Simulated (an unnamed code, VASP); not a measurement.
# CaF2 in two plane-wave programs, part 2 of 2

One calculation is typed for both programs; each brings its own data sets and cutoff. How far apart do they land?  The cell is a member of a volume series, scaled by 1.015 from a relaxed one, so a pressure remains.

VASP 6.6.1 and the unnamed code.

So far. Step 3 (unnamed code: single point, LDA): The run ends at a pressure of -2.02 GPa. Step 6 (unnamed code: single point, r2SCAN): The run ends at a pressure of 0.76 GPa.

**7. Differences**

What differs besides the data sets and the points named for the pairs above, as far as they apply: VASP keeps PBE cores, the unnamed code makes them for the functional; the cutoff is 500 eV in the unnamed code and 560 eV in VASP. Total energies have different zeros and are not compared.

Compared:

```
              quantity  unnamed  VASP  difference
        pressure (GPa)    0.76   1.38       -0.62
gap on the k mesh (eV)   8.082  8.070      +0.012
```

The unnamed code's pressure holds a Pulay correction of 0.12 GPa; VASP's holds none.

**8. VASP: single point, r2SCAN**

A single point gives forces, pressure and levels at one fixed geometry, so differences don't come from the geometry; what else differs is listed under the comparison. The cell compared in this pair holds 41.11 Å³, against 39.90 Å³ for the pair before.

The input asks for a relaxation, which ended at its first step since no free force or stress exceeded the threshold; so it serves as a single point.

The input, INCAR:

```
SYSTEM = CaF2
PREC = Accurate
ENCUT = 560
EDIFF = 1E-06
NELM = 100
ISMEAR = 0
SIGMA = 0.03
LREAL = .FALSE.
ALGO = Normal
METAGGA = R2SCAN
LASPH = .TRUE.
NBANDS = 18
LORBIT = 11
LWAVE = .FALSE.
LCHARG = .FALSE.
KPAR = 4
IBRION = 2
NSW = 30
ISIF = 4
EDIFFG = -0.01
```

The input, POSCAR:

```
CaF2
1.0
    0.0000000000      2.7393055577      2.7393055577
    2.7393055577      0.0000000000      2.7393055577
    2.7393055577      2.7393055577      0.0000000000
Ca F
1 2
Direct
    0.5000000000      0.5000000000      0.5000000000
    0.7500000000      0.7500000000      0.7500000000
    0.2500000000      0.2500000000      0.2500000000
```

The input, KPOINTS:

```
Automatic mesh
0
Gamma
8 8 8
0 0 0
```

PAW data sets: Ca_sv and F (PBE family, release 64).

On the command line:

```bash
$ mpirun -np 4 vasp_std
```

Numbers of over 12 decimals in the logs are rounded to 6 here.

The log of the run:

```text
[banner, memory and clock lines left out]
running    4 mpi-ranks, on    1 nodes
[...]
[... a notice as in an earlier step ...]

 LDA part: xc-table for (None), standard interpolation
 POSCAR, INCAR and KPOINTS ok, starting setup
[...]
entering main loop
       N       E                     dE             d eps       ncg     rms          rms(c)
DAV:   1     0.226458072205E+03    0.22646E+03   -0.14412E+04  1044   0.145E+03
DAV:   2    -0.195686364676E+02   -0.24603E+03   -0.23968E+03  1272   0.396E+02
DAV:   3    -0.332871620176E+02   -0.13719E+02   -0.13674E+02  1508   0.937E+01
DAV:   4    -0.337576408917E+02   -0.47048E+00   -0.46965E+00  1582   0.105E+01
[...]
DAV:  11    -0.259508603688E+02    0.10833E-03   -0.25635E-03  1096   0.390E-01    0.432E-02
DAV:  12    -0.259508227695E+02    0.37599E-04   -0.20315E-04  1260   0.116E-01    0.359E-03
DAV:  13    -0.259508229508E+02   -0.18126E-06   -0.92531E-06  1334   0.253E-02
   1 F= -.25950823E+02 E0= -.25950823E+02  d E =-.259508E+02
[...]
reached required accuracy - stopping structural energy minimisation
```

From OUTCAR (step 8):

```text
  Total       -0.3645926     -0.3645926     -0.3645926     -0.0000000      0.0000000      0.0000000
  in kB      -14.2091125    -14.2091125    -14.2091125     -0.0000000      0.0000000      0.0000000
  external PRESSURE =     -14.2091125 kB  Pullay stress =       0.0000000 kB

 POSITION                                       TOTAL-FORCE (eV/Angst)
 -----------------------------------------------------------------------------------
      2.73931      2.73931      2.73931         0.000000      0.000000      0.000000
      4.10896      4.10896      4.10896        -0.000000     -0.000000     -0.000000
      1.36965      1.36965      1.36965         0.000000      0.000000      0.000000
 -----------------------------------------------------------------------------------
    total drift:                                0.000000     -0.000000      0.000000

  FREE ENERGIE OF THE ION-ELECTRON SYSTEM (eV)
  ---------------------------------------------------
  free  energy   TOTEN  =       -25.9508229508 eV

  energy  without entropy=      -25.9508229508  energy(sigma->0) =      -25.95082295

[... 2 parts as in an earlier step ...]

[... 2 further parts left out ...]
[key lines of the parts left out:]
E-fermi :  -1.3805
```

**9. The unnamed code: single point, r2SCAN**

The same cell, functional, mesh and smearing now go to the unnamed code, which takes its cutoff from its data sets.

The cell is a member of a volume series, scaled by 1.015 from a relaxed one, so a pressure remains.

The input, input.yaml:

```yaml
crystal:
  lattice:
    - [0.0, 2.73930556, 2.73930556]
    - [2.73930556, 0.0, 2.73930556]
    - [2.73930556, 2.73930556, 0.0]
  atoms:
    - { symbol: Ca, position: [0.5, 0.5, 0.5] }
    - { symbol: F, position: [0.75, 0.75, 0.75] }
    - { symbol: F, position: [0.25, 0.25, 0.25] }
hamiltonian:
  xc: r2scan
  pseudopotentials: { kind: paw }
kpoints:
  mp_grid: { grid: [8, 8, 8] }
scf:
  occupations: { method: gaussian, width: 0.03 }
  n_extra_bands: 4
output:
  forces: true
  stress: true
  eigenvalues: true
```

On the command line:

```bash
$ dft run input.yaml --threads 2 --pin off --max-ram 4608MiB --backend cpu --events-out ev --progress --plain --runs-dir out
```

The log of the run:

```text
[...]
Crystal: 3 atoms, lattice volume = 41.110 Å³
Basis set: ecut = 500 eV, 1037 PW (Γ), exchange–correlation on 120×120×120 points (64 copies of the dense FFT grid, shifted against one another)
Bands: 16, of which v1, the nominal top of the filled ones, is band 12 counted from 1 (11 counted from 0)
Symmetry: 48 space group operations
[...]
k-points: 29 of 512
[...]
--- Band table (eV; the first three rows and the last of 29) ---
  k-point 0: bands = [... 8 lower, 0.5931, 2.4025, 2.4025, 2.4025, 10.5621, 12.6148, 12.6148, 14.7499]
  k-point 1: bands = [... 8 lower, 0.7153, 2.2306, 2.3332, 2.3332, 10.9551, 12.6420, 12.6420, 14.6008]
  k-point 2: bands = [... 8 lower, 1.0042, 1.8659, 2.1553, 2.1553, 11.8544, 12.7079, 12.7079, 14.3509]
  k-point 28: bands = [... 8 lower, 1.6290, 1.6290, 2.3978, 2.5677, 11.7127, 13.1690, 13.4623, 13.4623]
[key lines of the parts left out:]
SCF converged after 6 iterations
Free energy (F): -3448.114489 eV
Fermi energy:    6.610897 eV
P = ⅓ Tr σ = -1.8473 GPa (-18.473 kbar)
```

Elapsed: 2.7 s, on 2 threads of Arm Neoverse N1, shared host; peak memory 0.4 GiB.

The run ends at a pressure of -1.85 GPa.

**10. Comparison**

Both answers:

```
              quantity  unnamed  VASP  difference
        pressure (GPa)   -1.85  -1.42       -0.43
gap on the k mesh (eV)   7.903  7.892      +0.011
```

The unnamed code's pressure holds a Pulay correction of 0.11 GPa; VASP's holds none.

**11. Further runs**

An all-electron run, which needs no data sets, serves as referee.

```
                              run  difference in gap on the k mesh (eV)
                         as above                                 0.011
The unnamed code's all-electron LAPW method                                0.0087
```

The further unnamed-code run took 10 s on 2 threads of Arm Neoverse N1, shared host.

**12. Results**

```
difference in gap on the k mesh (single point, LDA, volume scaled by 1.015)    : 0.025 eV
difference in pressure (single point, LDA)                                     : -0.54 GPa
difference in gap on the k mesh (single point, r2SCAN, volume scaled by 0.985) : 0.012 eV
difference in pressure (single point, r2SCAN)                                  : -0.62 GPa
difference in gap on the k mesh (single point, r2SCAN, volume scaled by 1.015) : 0.011 eV
```

In words: The difference in pressure is -0.62 GPa (single point, r2SCAN), within the 1 GPa picked in this series as the mark of a large difference. For single point, r2SCAN: no further run halves the difference in gap on the k mesh; only the unnamed code's side was varied. The all-electron run, which needs no data set, lies 0.0087 eV from VASP and 0.0023 eV from the unnamed code's PAW result, so it sides with the unnamed code. 3 further runs on this material are not shown. Differences of this kind measure data sets and numerical settings, not the functional's error against experiment.

[Lines on the potential files, build, host, timing and source positions are cut from VASP's logs without a mark.]

[Logs are printed without paths, hosts, clocks, repeated set-up lines and the standing remarks that a program may print on its own settings, such as how far it seeks lower states.]

[Hosts, paths, dates, database ids (printed as entryN), source tags and the programs' standing remarks are cut or masked in the printed files.]
